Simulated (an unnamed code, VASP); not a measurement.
# Cross-check of MgV2O4 (Magnesiocoulsonite) between VASP and the unnamed code, part 2 of 3

Wanted: the spread between two codes on one cell, functional and k mesh.

VASP 6.6.1 and the unnamed code.

So far: The starting structure; VASP: single point, PBEsol.

## (3) the unnamed code: single point, PBEsol

Level of this step: the unnamed code beside VASP: Kohn-Sham DFT, plane waves, PBEsol (unnamed code).

The unnamed code runs on its default PAW (the set named soft_2) files.

The same cell, functional, mesh and smearing now go to the unnamed code, which takes its cutoff from its data sets.

input.yaml

```yaml
crystal:
  lattice:
    - [0.0, 4.21, 4.21]
    - [4.21, 0.0, 4.21]
    - [4.21, 4.21, 0.0]
  atoms:
    - { symbol: V, position: [0.125, 0.625, 0.125], spin: 2.0 }
    - { symbol: V, position: [0.125, 0.125, 0.625], spin: -2.0 }
    - { symbol: V, position: [0.625, 0.125, 0.125], spin: 2.0 }
    - { symbol: V, position: [0.125, 0.125, 0.125], spin: -2.0 }
    - { symbol: Mg, position: [0.75, 0.75, 0.75] }
    - { symbol: Mg, position: [0.5, 0.5, 0.5] }
    - { symbol: O, position: [0.366, 0.366, 0.902] }
    - { symbol: O, position: [0.884, 0.348, 0.884] }
    - { symbol: O, position: [0.366, 0.366, 0.366] }
    - { symbol: O, position: [0.348, 0.884, 0.884] }
    - { symbol: O, position: [0.366, 0.902, 0.366] }
    - { symbol: O, position: [0.884, 0.884, 0.348] }
    - { symbol: O, position: [0.902, 0.366, 0.366] }
    - { symbol: O, position: [0.884, 0.884, 0.884] }
hamiltonian:
  xc: pbesol
  pseudopotentials: { kind: paw }
magnetization:
  spin_polarized: true
kpoints:
  mp_grid: { grid: [6, 6, 6] }
scf:
  occupations: { method: methfessel_paxton, width: 0.15 }
  n_extra_bands: 13
output:
  forces: true
  stress: true
  eigenvalues: true
```

The run is started by

```bash
$ dft run input.yaml --threads 4 --pin off --max-ram 9216MiB --backend cpu --events-out ev --progress --plain --runs-dir out
```

Numbers of over 12 decimals in the logs are rounded to 6 here.

What it wrote:

```text
scf.n_extra_bands = 13 over 60 filled bands (N_el = 120.0): the run solves 73 bands
Engine: dft, x86_64-unknown-linux-gnu
Pseudopotentials: kind: paw
Pseudopotential: V, paw, valence charge 13, recommended cutoff 420 eV (normal), V.paw
Pseudopotential: Mg, paw, valence charge 10, recommended cutoff 420 eV (normal), Mg.paw
Pseudopotential: O, paw, valence charge 6, recommended cutoff 420 eV (normal), O.paw
Functional definition: PBEsol
  exchange = pbesol_x
  correlation = pbesol_c
Crystal: 14 atoms, lattice volume = 149.237 Å³
Basis set: ecut = 420 eV, 2891 PW (Γ), exchange–correlation on 80×80×80 points (8 copies of the dense FFT grid, shifted against one another)
Bands: 73, of which v1, the nominal top of the filled ones, is band 60 counted from 1 (59 counted from 0)
Symmetry: 8 space group operations
Space group: Imma (ITA 74), of the structure as read, at distance tolerance 5.3e-5 Å
Magnetic group: BNS 141.555 (UNI 1215), of the structure as read, at distance tolerance 5.3e-5 Å
k-points: 46 of 216
Non-local potential: V, projectors of the file, l = 0: 3, l = 1: 2, l = 2: 3, l = 3: 1
Non-local potential: Mg, projectors of the file, l = 0: 3, l = 1: 2, l = 2: 1
Non-local potential: O, projectors of the file, l = 0: 2, l = 1: 2, l = 2: 1
PAW form: soft (Blöchl's): semilocal exchange-correlation on the pseudo side does not see the compensation charge
PAW frozen core: V, regenerated for the run's functional, and the local potential with it (the file was generated under x = pbe(κ = 0.804, μ = 0.219515), c = pbe(β = 0.066725))
PAW frozen core: Mg, regenerated for the run's functional, and the local potential with it (the file was generated under x = pbe(κ = 0.804, μ = 0.219515), c = pbe(β = 0.066725))
PAW frozen core: O, regenerated for the run's functional, and the local potential with it (the file was generated under x = pbe(κ = 0.804, μ = 0.219515), c = pbe(β = 0.066725))
PAW one-centre angular grid: V, 590 points (default); XC on 64 Gauss nodes
PAW one-centre angular grid: Mg, 110 points (default); XC on 64 Gauss nodes
PAW one-centre angular grid: O, 110 points (default); XC on 64 Gauss nodes
Initial density: superposition of atomic densities (chi_scale 0.1, normalization cell, long waves kept (reshape's long-wave potential 0.00 eV rms))
Starting moments: Σ|m| = 8 μB on 4 of 14 sites
Starting magnetic order: altermagnet, d-wave, planar spin-momentum locking; spin-degenerate planes through Γ normal to [1 -1 -1], [1 -1 1] of the run's lattice
Initial wavefunctions: pseudopotential atomic-orbital guess
Functional: x = pbesol(κ = 0.804, μ = 0.123457), c = pbesol(β = 0.046)
SCF iter   1: F=—  HF=-19865.074427 eV  |F-HF|=—  |Δ(HF+E_count)|=         —  Δρ=4.15e-2 (↑4.15e-2 ↓4.15e-2)  dr2=7.58e0  dr2_m=5.95e-1  M=-0.000 μB ∫|m|=6.640 μB  β_m=0.30  ethr=3.10e-3  ⟨swp⟩=5.0  Hψ=25143  notcnv=0
Mixer restart at iter 1: flushing history
preconditioner: auto → Kerker (q_TF=auto, 2.631 Å⁻¹)  [metal: Δε(μ)=0.008 eV  Ē_g=9.611 eV  σ=0.150 eV  W_gap=0.03  n_scr=58 (ndim 8)  ℏωp=25.8 eV  f_vac=0.000  D(μ)=10.82/eV (n_scr^D=112)]
spin=Collinear: Kerker preconditioning applied to the charge; magnetization (m = ρ↑ − ρ↓) channel mixes plain (no charge-response kernel on spin).
SCF iter   2: F=—  HF=-19865.795942 eV  |F-HF|=—  |Δ(HF+E_count)|=   7.22e-1  Δρ=2.90e-2 (↑2.90e-2 ↓2.90e-2)  dr2=4.50e0  dr2_m=2.93e-1  M=-0.000 μB ∫|m|=6.767 μB  β_m=0.65  ethr=3.10e-3  ⟨swp⟩=2.0  Hψ=8806  notcnv=0  defer=398
SCF iter   3: F=—  HF=-19865.812344 eV  |F-HF|=—  |Δ(HF+E_count)|=   1.64e-2  Δρ=7.34e-3 (↑7.34e-3 ↓7.32e-3)  dr2=8.35e-1  dr2_m=2.38e-3  M=0.000 μB ∫|m|=7.050 μB  β_m=0.75  ethr=3.10e-3  ⟨swp⟩=2.4  Hψ=12526  notcnv=0  defer=398
SCF iter   4: F=—  HF=-19865.615216 eV  |F-HF|=—  |Δ(HF+E_count)|=   1.97e-1  Δρ=5.20e-3 (↑5.20e-3 ↓5.19e-3)  dr2=1.77e-1  dr2_m=3.13e-3  M=-0.000 μB ∫|m|=7.083 μB  β_m=0.84  ethr=6.96e-4  ⟨swp⟩=2.7  Hψ=10418  notcnv=0  defer=370
SCF iter   5: F=—  HF=-19865.666854 eV  |F-HF|=—  |Δ(HF+E_count)|=   5.16e-2  Δρ=1.60e-3 (↑1.59e-3 ↓1.60e-3)  dr2=1.50e-2  dr2_m=5.37e-4  M=0.001 μB ∫|m|=7.016 μB  β_m=0.92  ethr=1.47e-4  ⟨swp⟩=2.0  Hψ=10214  notcnv=0  defer=370
SCF iter   6: F=—  HF=-19865.669307 eV  |F-HF|=—  |Δ(HF+E_count)|=   2.45e-3  Δρ=8.12e-4 (↑7.66e-4 ↓8.12e-4)  dr2=3.82e-3  dr2_m=1.27e-4  M=-0.001 μB ∫|m|=7.003 μB  β_m=0.93  ethr=1.25e-5  ⟨swp⟩=2.0  Hψ=12098  notcnv=0  defer=370
SCF iter   7: F=—  HF=-19865.669701 eV  |F-HF|=—  |Δ(HF+E_count)|=   3.94e-4  Δρ=3.12e-4 (↑3.12e-4 ↓2.95e-4)  dr2=8.14e-4  dr2_m=2.02e-6  M=0.001 μB ∫|m|=7.000 μB  β_m=0.96  ethr=3.18e-6  ⟨swp⟩=2.0  Hψ=9330  notcnv=0  defer=370
SCF iter   8: F=—  HF=-19865.669692 eV  |F-HF|=—  |Δ(HF+E_count)|=   8.83e-6  Δρ=1.08e-4 (↑1.08e-4 ↓1.08e-4)  dr2=7.23e-5  dr2_m=2.07e-6  M=-0.001 μB ∫|m|=7.000 μB  β_m=0.98  ethr=6.78e-7  ⟨swp⟩=2.0  Hψ=9306  notcnv=0  defer=370
SCF iter   9: F=—  HF=-19865.618059 eV  |F-HF|=—  |Δ(HF+E_count)|=         —  Δρ=1.79e-3 (↑1.77e-3 ↓1.79e-3)  dr2=3.09e-3  dr2_m=2.22e-3  M=0.008 μB ∫|m|=6.999 μB  β_m=0.98  ethr=6.02e-8  ⟨swp⟩=2.0  Hψ=12288  notcnv=0  defer=370
Mixer restart at iter 9: flushing history
iteration 9: the input's own smearing fills from here on; a Gaussian of 0.15 eV has filled iterations ahead of it
SCF iter  10: F=—  HF=-19865.618828 eV  |F-HF|=—  |Δ(HF+E_count)|=   7.69e-4  S|Δr|=    0.00e0  Δρ=1.47e-3 (↑1.47e-3 ↓1.21e-3)  dr2=1.01e-2  dr2_m=9.41e-4  M=-0.060 μB ∫|m|=6.984 μB  β_m=0.94  ethr=6.02e-8  ⟨swp⟩=3.0  Hψ=13726  notcnv=0  defer=370
SCF iter  11: F=—  HF=-19865.625283 eV  |F-HF|=—  |Δ(HF+E_count)|=   6.45e-3  S|Δr|=    0.00e0  Δρ=5.54e-3 (↑5.31e-3 ↓5.54e-3)  dr2=1.72e-1  dr2_m=1.49e-2  M=0.248 μB ∫|m|=6.979 μB  β_m=0.55  ethr=6.02e-8  ⟨swp⟩=3.4  Hψ=16001  notcnv=0  defer=370  recentre
SCF iter  12: F=—  HF=-19865.618457 eV  |F-HF|=—  |Δ(HF+E_count)|=   6.83e-3  S|Δr|=    0.00e0  Δρ=2.39e-4 (↑2.39e-4 ↓1.86e-4)  dr2=7.00e-5  dr2_m=3.92e-5  M=-0.003 μB ∫|m|=6.981 μB  β_m=0.76  ethr=6.02e-8  ⟨swp⟩=3.0  Hψ=13989  notcnv=0  defer=370
SCF iter  13: F=—  HF=-19865.618485 eV  |F-HF|=—  |Δ(HF+E_count)|=   2.82e-5  S|Δr|=    0.00e0  Δρ=7.60e-5 (↑7.60e-5 ↓7.42e-5)  dr2=9.18e-6  dr2_m=3.43e-6  M=0.000 μB ∫|m|=6.976 μB  β_m=0.79  ethr=5.83e-8  ⟨swp⟩=2.0  Hψ=11750  notcnv=0  defer=370
SCF iter  14: F=—  HF=-19865.618487 eV  |F-HF|=—  |Δ(HF+E_count)|=   1.26e-6  S|Δr|=    0.00e0  Δρ=3.83e-5 (↑3.83e-5 ↓3.38e-5)  dr2=4.64e-6  dr2_m=4.66e-7  M=-0.000 μB ∫|m|=6.975 μB  β_m=0.68  ethr=7.65e-9  ⟨swp⟩=2.0  Hψ=11568  notcnv=0  defer=370
SCF iter  15: F=—  HF=-19865.618486 eV  |F-HF|=—  |Δ(HF+E_count)|=   6.46e-7  S|Δr|=    0.00e0  Δρ=1.20e-5 (↑1.14e-5 ↓1.20e-5)  dr2=3.92e-7  dr2_m=7.83e-8  M=-0.000 μB ∫|m|=6.975 μB  β_m=0.74  ethr=3.87e-9  ⟨swp⟩=2.0  Hψ=10271  notcnv=0  defer=370
SCF iter  16: F=-19865.618486 eV  HF=-19865.618486 eV  |F-HF|=1.54e-8  |Δ(HF+E_count)|=   3.29e-8  S|Δr|=    0.00e0  Δρ=2.41e-6 (↑2.41e-6 ↓2.36e-6)  dr2=4.81e-8  dr2_m=2.37e-9  M=0.000 μB ∫|m|=6.975 μB  ethr=8.33e-11  ⟨swp⟩=8.3  Hψ=27497  notcnv=0
SCF 1 converged in 16 iterations: F = -19865.618486 eV  dr2 = 4.81e-8
  greatest PAW one-centre occupation: 1.000 electrons in one spin orbital (limit 2), on the Mg atom at site 5 (counted from 0), in its partial waves of l = 0
this state was not tested for a lower state beside it, because cold or Methfessel-Paxton smearing, or corrected tetrahedra, fill the levels in a way that the test cannot read (fill_not_monotonic; see scf.lower_state_search)
SCF converged after 16 iterations
Magnetization: 0.0000 μB (60.0000 up, 60.0000 down)
Absolute magnetization: 6.9892 μB (∫|ρ↑−ρ↓|, with the PAW one-centre terms)
Spin contamination: 3.0443 ħ² per cell (⟨S²⟩ above its minimum at these occupations)
Per-site moments (μB) at R_I (Å): [(1.303324, 0.838220), (-1.303322, 0.838220), (1.303324, 0.838220), (-1.303322, 0.838220), (3.6647615498747774e-9, 0.806123), (3.6647617935665666e-9, 0.806123), (-0.00603187, 0.806123), (0.00603193, 0.806123), (-0.00603187, 0.806123), (0.00603193, 0.806123), (0.00603193, 0.806123), (-0.00603187, 0.806123), (0.00603193, 0.806123), (-0.00603187, 0.806123)]
Free energy (F): -19865.618486 eV
Harris-Foulkes:  -19865.618486 eV  (|F-HF|=1.54e-8)
Internal energy: -19865.633616 eV  (E = F + TS)
E sigma→0 (E₀):  -19865.622268 eV
Entropy (-TS):   0.015130 eV (1.081 meV/atom)
Fermi energy:    11.252063 eV
--- Per-component energies (eV) ---
  E_band       = -1461.664906
  E_kinetic    = 2891.294823
  E_local      = -10300.995362  (includes V_loc(G=0)·N_el)
  E_nonlocal   = 402.129663
  E_hartree    = 4074.036422
  E_xc         = -1157.149263
  E_vxc        = -1480.660853  (∫ρ·V_xc dr)
  E_paw        = -6124.689256  (= ΣΔE_a)
  E_vpaw       = -1121.519884  (= ΣTr[D̂ρ^β])
  E_aug_tail   = 0.020702  (compensation charges beyond the density's cutoff)
  E_ewald      = -9651.280089
  E_core_change = 0.998744  (= ΣΔE_core)
  E_smearing   = 0.015130  (= −TS)
  E_closure    = 0.000000  (closes the sum)
  Σ components = -19865.618486   (vs F -19865.618486, Δ=0.00e0)
--- Forces (eV/Å), atoms counted from 1 ---
  atom   1  V      0.00000000     0.00000000     0.00000000
  atom   2  V      0.00000000     0.00000000     0.00000000
  atom   3  V      0.00000000     0.00000000    -0.00000000
  atom   4  V      0.00000000     0.00000000     0.00000000
  atom   5  Mg     0.00000000    -0.00000000     0.00000351
  atom   6  Mg     0.00000000    -0.00000000    -0.00000351
  atom   7  O      0.29987014     0.29987014    -0.12832076
  atom   8  O     -0.29987207     0.29987207    -0.12831784
  atom   9  O     -0.29987014    -0.29987014    -0.12832076
  atom  10  O      0.29987207    -0.29987207    -0.12831784
  atom  11  O      0.29987207    -0.29987207     0.12831784
  atom  12  O     -0.29987014    -0.29987014     0.12832076
  atom  13  O     -0.29987207     0.29987207     0.12831784
  atom  14  O      0.29987014     0.29987014     0.12832076
  max |Σ_I F_I| component: 1.11e-16 eV/Å
--- Stress (GPa, compression-positive) ---
       -8.269321      -0.000012      -0.000000
       -0.000012      -8.269321       0.000000
        0.000000       0.000000      -4.243035
  P = ⅓ Tr σ = -6.9272 GPa (-69.272 kbar)
--- Band table (eV; the first three rows and the last of 92) ---
  k-point 0 ↑: bands = [... 56 lower, 10.1168, 10.1853, 10.6833, 10.9718, 11.4307, 11.7340, 12.1096, 12.7000, ... 9 higher]
  k-point 1 ↑: bands = [... 56 lower, 10.2396, 10.3279, 10.7668, 10.9999, 11.4543, 11.7359, 12.1900, 12.6988, ... 9 higher]
  k-point 2 ↑: bands = [... 56 lower, 10.4364, 10.5782, 10.9246, 11.0669, 11.4908, 11.7400, 12.4009, 12.6951, ... 9 higher]
  k-point 45 ↓: bands = [... 56 lower, 10.4367, 11.0794, 11.1879, 11.3231, 11.7286, 11.7409, 11.8778, 12.5412, ... 9 higher]
```

It took 19 s on 4 threads of AMD EPYC 9R14 (Zen 4), shared host; peak memory 1.2 GiB; 68 s of CPU time.

The run ends at a pressure of -6.93 GPa, with forces up to 0.44 eV/Å.

## (4) Side by side

Known differences besides the PAW data sets themselves: the data sets hold 120 valence electrons in the unnamed code (default PAW (the set named soft_2) files) and 104 in VASP; the cutoff is 420 eV in the unnamed code and 480 eV in VASP; the unnamed code makes its cores anew for this functional, VASP keeps those of its PBE data sets; VASP leaves aspherical gradient terms in its spheres out (LASPH is not set), the unnamed code keeps them; site moments are counted in spheres of each program's own size. Total energies have different zeros and are not compared.

The two programs side by side:

```tsv
quantity	unnamed code	VASP	difference
pressure (GPa)	-6.93	-7.09	+0.17
moment on V1 (μB)	1.30	1.57	-0.27
moment on V2 (μB)	-1.30	-1.57	+0.27
moment on V3 (μB)	1.30	1.57	-0.27
moment on V4 (μB)	-1.30	-1.57	+0.27
```

Forces on 10 of the 14 atoms, picked by the larger force of the two programs (eV/Å; atoms numbered as in POSCAR):

```tsv
atom	unnamed code x, y, z	VASP x, y, z
Mg5	0.000, 0.000, 0.000	0.000, 0.000, 0.000
Mg6	0.000, 0.000, 0.000	0.000, 0.000, 0.000
O7	0.300, 0.300, -0.128	0.264, 0.264, -0.094
O8	-0.300, 0.300, -0.128	-0.264, 0.264, -0.094
O9	-0.300, -0.300, -0.128	-0.264, -0.264, -0.094
O10	0.300, -0.300, -0.128	0.264, -0.264, -0.094
O11	0.300, -0.300, 0.128	0.264, -0.264, 0.094
O12	-0.300, -0.300, 0.128	-0.264, -0.264, 0.094
O13	-0.300, 0.300, 0.128	-0.264, 0.264, 0.094
O14	0.300, 0.300, 0.128	0.264, 0.264, 0.094
```

The forces differ by 27 meV/Å r.m.s., which is 15.8 % of the r.m.s. force of 0.17 eV/Å (both taken over all components). The unnamed code's pressure holds a Pulay correction of 0.70 GPa; VASP's holds none.

## (5) What moves the difference

The difference is large enough to ask for its cause, so further runs change the set-up of one program at a time, as the table lists.

```tsv
run	r.m.s. force difference (meV/Å)
as above	27
cores kept as stored, as VASP does, whose cores stay as stored	26
The unnamed code's larger PAW set (cutoff 930 eV)	26
norm-conserving potentials (cutoff 1143 eV)	44
```

Wall times of the further runs, in the table's order: the unnamed code 17 s, the unnamed code 54 s and the unnamed code 64 s, on 4 threads of AMD EPYC 9R14 (Zen 4), shared host.

## (6) VASP: single point, PBE

With cell and atoms fixed, the geometry can't cause a difference; cores, projectors, grids and the points listed under the comparison can.

INCAR

```
SYSTEM = MgV2O4
PREC = Accurate
ENCUT = 480
EDIFF = 1E-06
NELM = 150
ISMEAR = 1
SIGMA = 0.15
LREAL = .FALSE.
ALGO = Normal
GGA = PE
NBANDS = 73
ISPIN = 2
MAGMOM = 2 -2 2 -2 0 0 0 0 0 0 0 0 0 0
LMAXMIX = 4
LORBIT = 11
LWAVE = .FALSE.
LCHARG = .FALSE.
KPAR = 8
```

POSCAR

```
MgV2O4
1.0
    0.0000000000      4.2100000000      4.2100000000
    4.2100000000      0.0000000000      4.2100000000
    4.2100000000      4.2100000000      0.0000000000
V Mg O
4 2 8
Direct
    0.1250000000      0.6250000000      0.1250000000
    0.1250000000      0.1250000000      0.6250000000
    0.6250000000      0.1250000000      0.1250000000
    0.1250000000      0.1250000000      0.1250000000
    0.7500000000      0.7500000000      0.7500000000
    0.5000000000      0.5000000000      0.5000000000
    0.3660000000      0.3660000000      0.9020000000
    0.8840000000      0.3480000000      0.8840000000
    0.3660000000      0.3660000000      0.3660000000
    0.3480000000      0.8840000000      0.8840000000
    0.3660000000      0.9020000000      0.3660000000
    0.8840000000      0.8840000000      0.3480000000
    0.9020000000      0.3660000000      0.3660000000
    0.8840000000      0.8840000000      0.8840000000
```

KPOINTS

```
Automatic mesh
0
Gamma
6 6 6
0 0 0
```

The projector-augmented-wave data sets are V_sv, Mg and O (PBE family, release 64).

The run is started by

```bash
$ mpirun -np 8 vasp_std
```

What it wrote:

```text
[banner, memory and clock lines left out]
running    8 mpi-ranks, on    1 nodes
[...]
[... a notice as in an earlier step ...]

 LDA part: xc-table for (Slater+PW92), standard interpolation
 POSCAR, INCAR and KPOINTS ok, starting setup
[...]
entering main loop
       N       E                     dE             d eps       ncg     rms          rms(c)
DAV:   1     0.132400772972E+04    0.13240E+04   -0.55721E+04  9016   0.142E+03
DAV:   2    -0.143846648023E+02   -0.13384E+04   -0.12628E+04  9261   0.462E+02
DAV:   3    -0.133940184373E+03   -0.11956E+03   -0.11738E+03  9812   0.150E+02
DAV:   4    -0.136537530642E+03   -0.25973E+01   -0.25726E+01  9937   0.229E+01
[...]
DAV:  18    -0.112278434619E+03   -0.24342E-05   -0.13374E-05  9656   0.236E-02    0.136E-02
DAV:  19    -0.112278433591E+03    0.10279E-05   -0.25971E-06  7627   0.875E-03    0.598E-03
DAV:  20    -0.112278433764E+03   -0.17333E-06   -0.13255E-06  5271   0.464E-03
   1 F= -.11227843E+03 E0= -.11228392E+03  d E =0.164705E-01  mag=    -0.0000
```

From OUTCAR (step 6):

```text
  Total       -1.7374683     -1.7374683      2.2541167      0.0000000      0.0000000     -0.0000000
  in kB      -18.6531068    -18.6531068     24.1997395      0.0000000      0.0000000     -0.0000000
  external PRESSURE =      -4.3688247 kB  Pullay stress =       0.0000000 kB

 POSITION                                       TOTAL-FORCE (eV/Angst)
 -----------------------------------------------------------------------------------
      3.15750      1.05250      3.15750         0.000000     -0.000000     -0.000000
      3.15750      3.15750      1.05250         0.000000     -0.000000     -0.000000
      1.05250      3.15750      3.15750        -0.000000     -0.000000     -0.000000
      1.05250      1.05250      1.05250         0.000000     -0.000000     -0.000000
      6.31500      6.31500      6.31500         0.000000     -0.000000     -0.000000
      4.21000      4.21000      4.21000        -0.000000     -0.000000     -0.000000
      5.33828      5.33828      3.08172         0.114788      0.114788      0.062414
      5.18672      7.44328      5.18672        -0.114788      0.114788      0.062414
      3.08172      3.08172      3.08172        -0.114788     -0.114788      0.062414
      7.44328      5.18672      5.18672         0.114788     -0.114788      0.062414
      5.33828      3.08172      5.33828         0.114788     -0.114788     -0.062414
      5.18672      5.18672      7.44328        -0.114788     -0.114788     -0.062414
      3.08172      5.33828      5.33828        -0.114788      0.114788     -0.062414
      7.44328      7.44328      7.44328         0.114788      0.114788     -0.062414
 -----------------------------------------------------------------------------------
    total drift:                                0.000000      0.000000      0.000000

  FREE ENERGIE OF THE ION-ELECTRON SYSTEM (eV)
  ---------------------------------------------------
  free  energy   TOTEN  =      -112.2784337643 eV

  energy  without entropy=     -112.2949042541  energy(sigma->0) =     -112.28392393

 magnetization (x)
# of ion       s       p       d       tot
------------------------------------------
    1        0.012   0.014   1.575   1.601
    2       -0.012  -0.014  -1.575  -1.601
    3        0.012   0.014   1.575   1.601
    4       -0.012  -0.014  -1.575  -1.601
    5        0.000   0.000   0.000   0.000
    6        0.000   0.000   0.000   0.000
    7       -0.001  -0.009   0.000  -0.009
    8        0.001   0.009   0.000   0.009
    9       -0.001  -0.009   0.000  -0.009
   10        0.001   0.009   0.000   0.009
   11        0.001   0.009   0.000   0.009
   12       -0.001  -0.009   0.000  -0.009
   13        0.001   0.009   0.000   0.009
   14       -0.001  -0.009   0.000  -0.009
--------------------------------------------------
tot          0.000   0.000   0.000   0.000

[... 2 parts as in an earlier step ...]

[... 1 further part left out ...]
[key lines of the parts left out:]
E-fermi :   6.7050
```

The run ends at a pressure of -0.44 GPa, with forces up to 0.17 eV/Å.

## (7) the unnamed code: single point, PBE

The same cell, functional, mesh and smearing now go to the unnamed code, which takes its cutoff from its data sets.

input.yaml, as its differences from that of step 3:

```diff
@@ -21,3 +21,3 @@
 hamiltonian:
-  xc: pbesol
+  xc: pbe
   pseudopotentials: { kind: paw }
@@ -34 +34,5 @@
   eigenvalues: true
+  write_density: true
+  write_potential: true
+  elf: true
+  volumetric_format: npy
```

The run is started by

```bash
$ dft run input.yaml --threads 4 --pin off --max-ram 9216MiB --backend cpu --events-out ev --progress --plain --runs-dir out
```

What it wrote:

```text
[...]
Crystal: 14 atoms, lattice volume = 149.237 Å³
Basis set: ecut = 420 eV, 2891 PW (Γ), exchange–correlation on 80×80×80 points (8 copies of the dense FFT grid, shifted against one another)
Bands: 73, of which v1, the nominal top of the filled ones, is band 60 counted from 1 (59 counted from 0)
Symmetry: 8 space group operations
[...]
k-point 1 ↑: bands = [... 56 lower, 10.3743, 10.4670, 10.8329, 11.0321, 11.5609, 11.8455, 12.3813, 12.8717, ... 9 higher]
  k-point 2 ↑: bands = [... 56 lower, 10.5575, 10.7020, 10.9877, 11.0990, 11.5958, 11.8499, 12.5905, 12.8775, ... 9 higher]
  k-point 45 ↓: bands = [... 56 lower, 10.5490, 11.1805, 11.2110, 11.3704, 11.8262, 11.8512, 12.0826, 12.7308, ... 9 higher]
[key lines of the parts left out:]
SCF converged after 16 iterations
Magnetization: 0.0000 μB (60.0000 up, 60.0000 down)
Free energy (F): -20050.442908 eV
Fermi energy:    11.344746 eV
P = ⅓ Tr σ = -0.3065 GPa (-3.065 kbar)
```

Elapsed: 26 s, on 4 threads; peak memory 1.1 GiB.

The run ends at a pressure of -0.31 GPa, with forces up to 0.22 eV/Å.

[end of part 2 of 3]

[Lines on the potential files, build, host, timing and source positions are cut from VASP's logs without a mark.]

[Logs are printed without paths, hosts, clocks, repeated set-up lines and the standing remarks that a program may print on its own settings, such as how far it seeks lower states.]

[Hosts, paths, dates, database ids (printed as entryN), source tags and the programs' standing remarks are cut or masked in the printed files.]
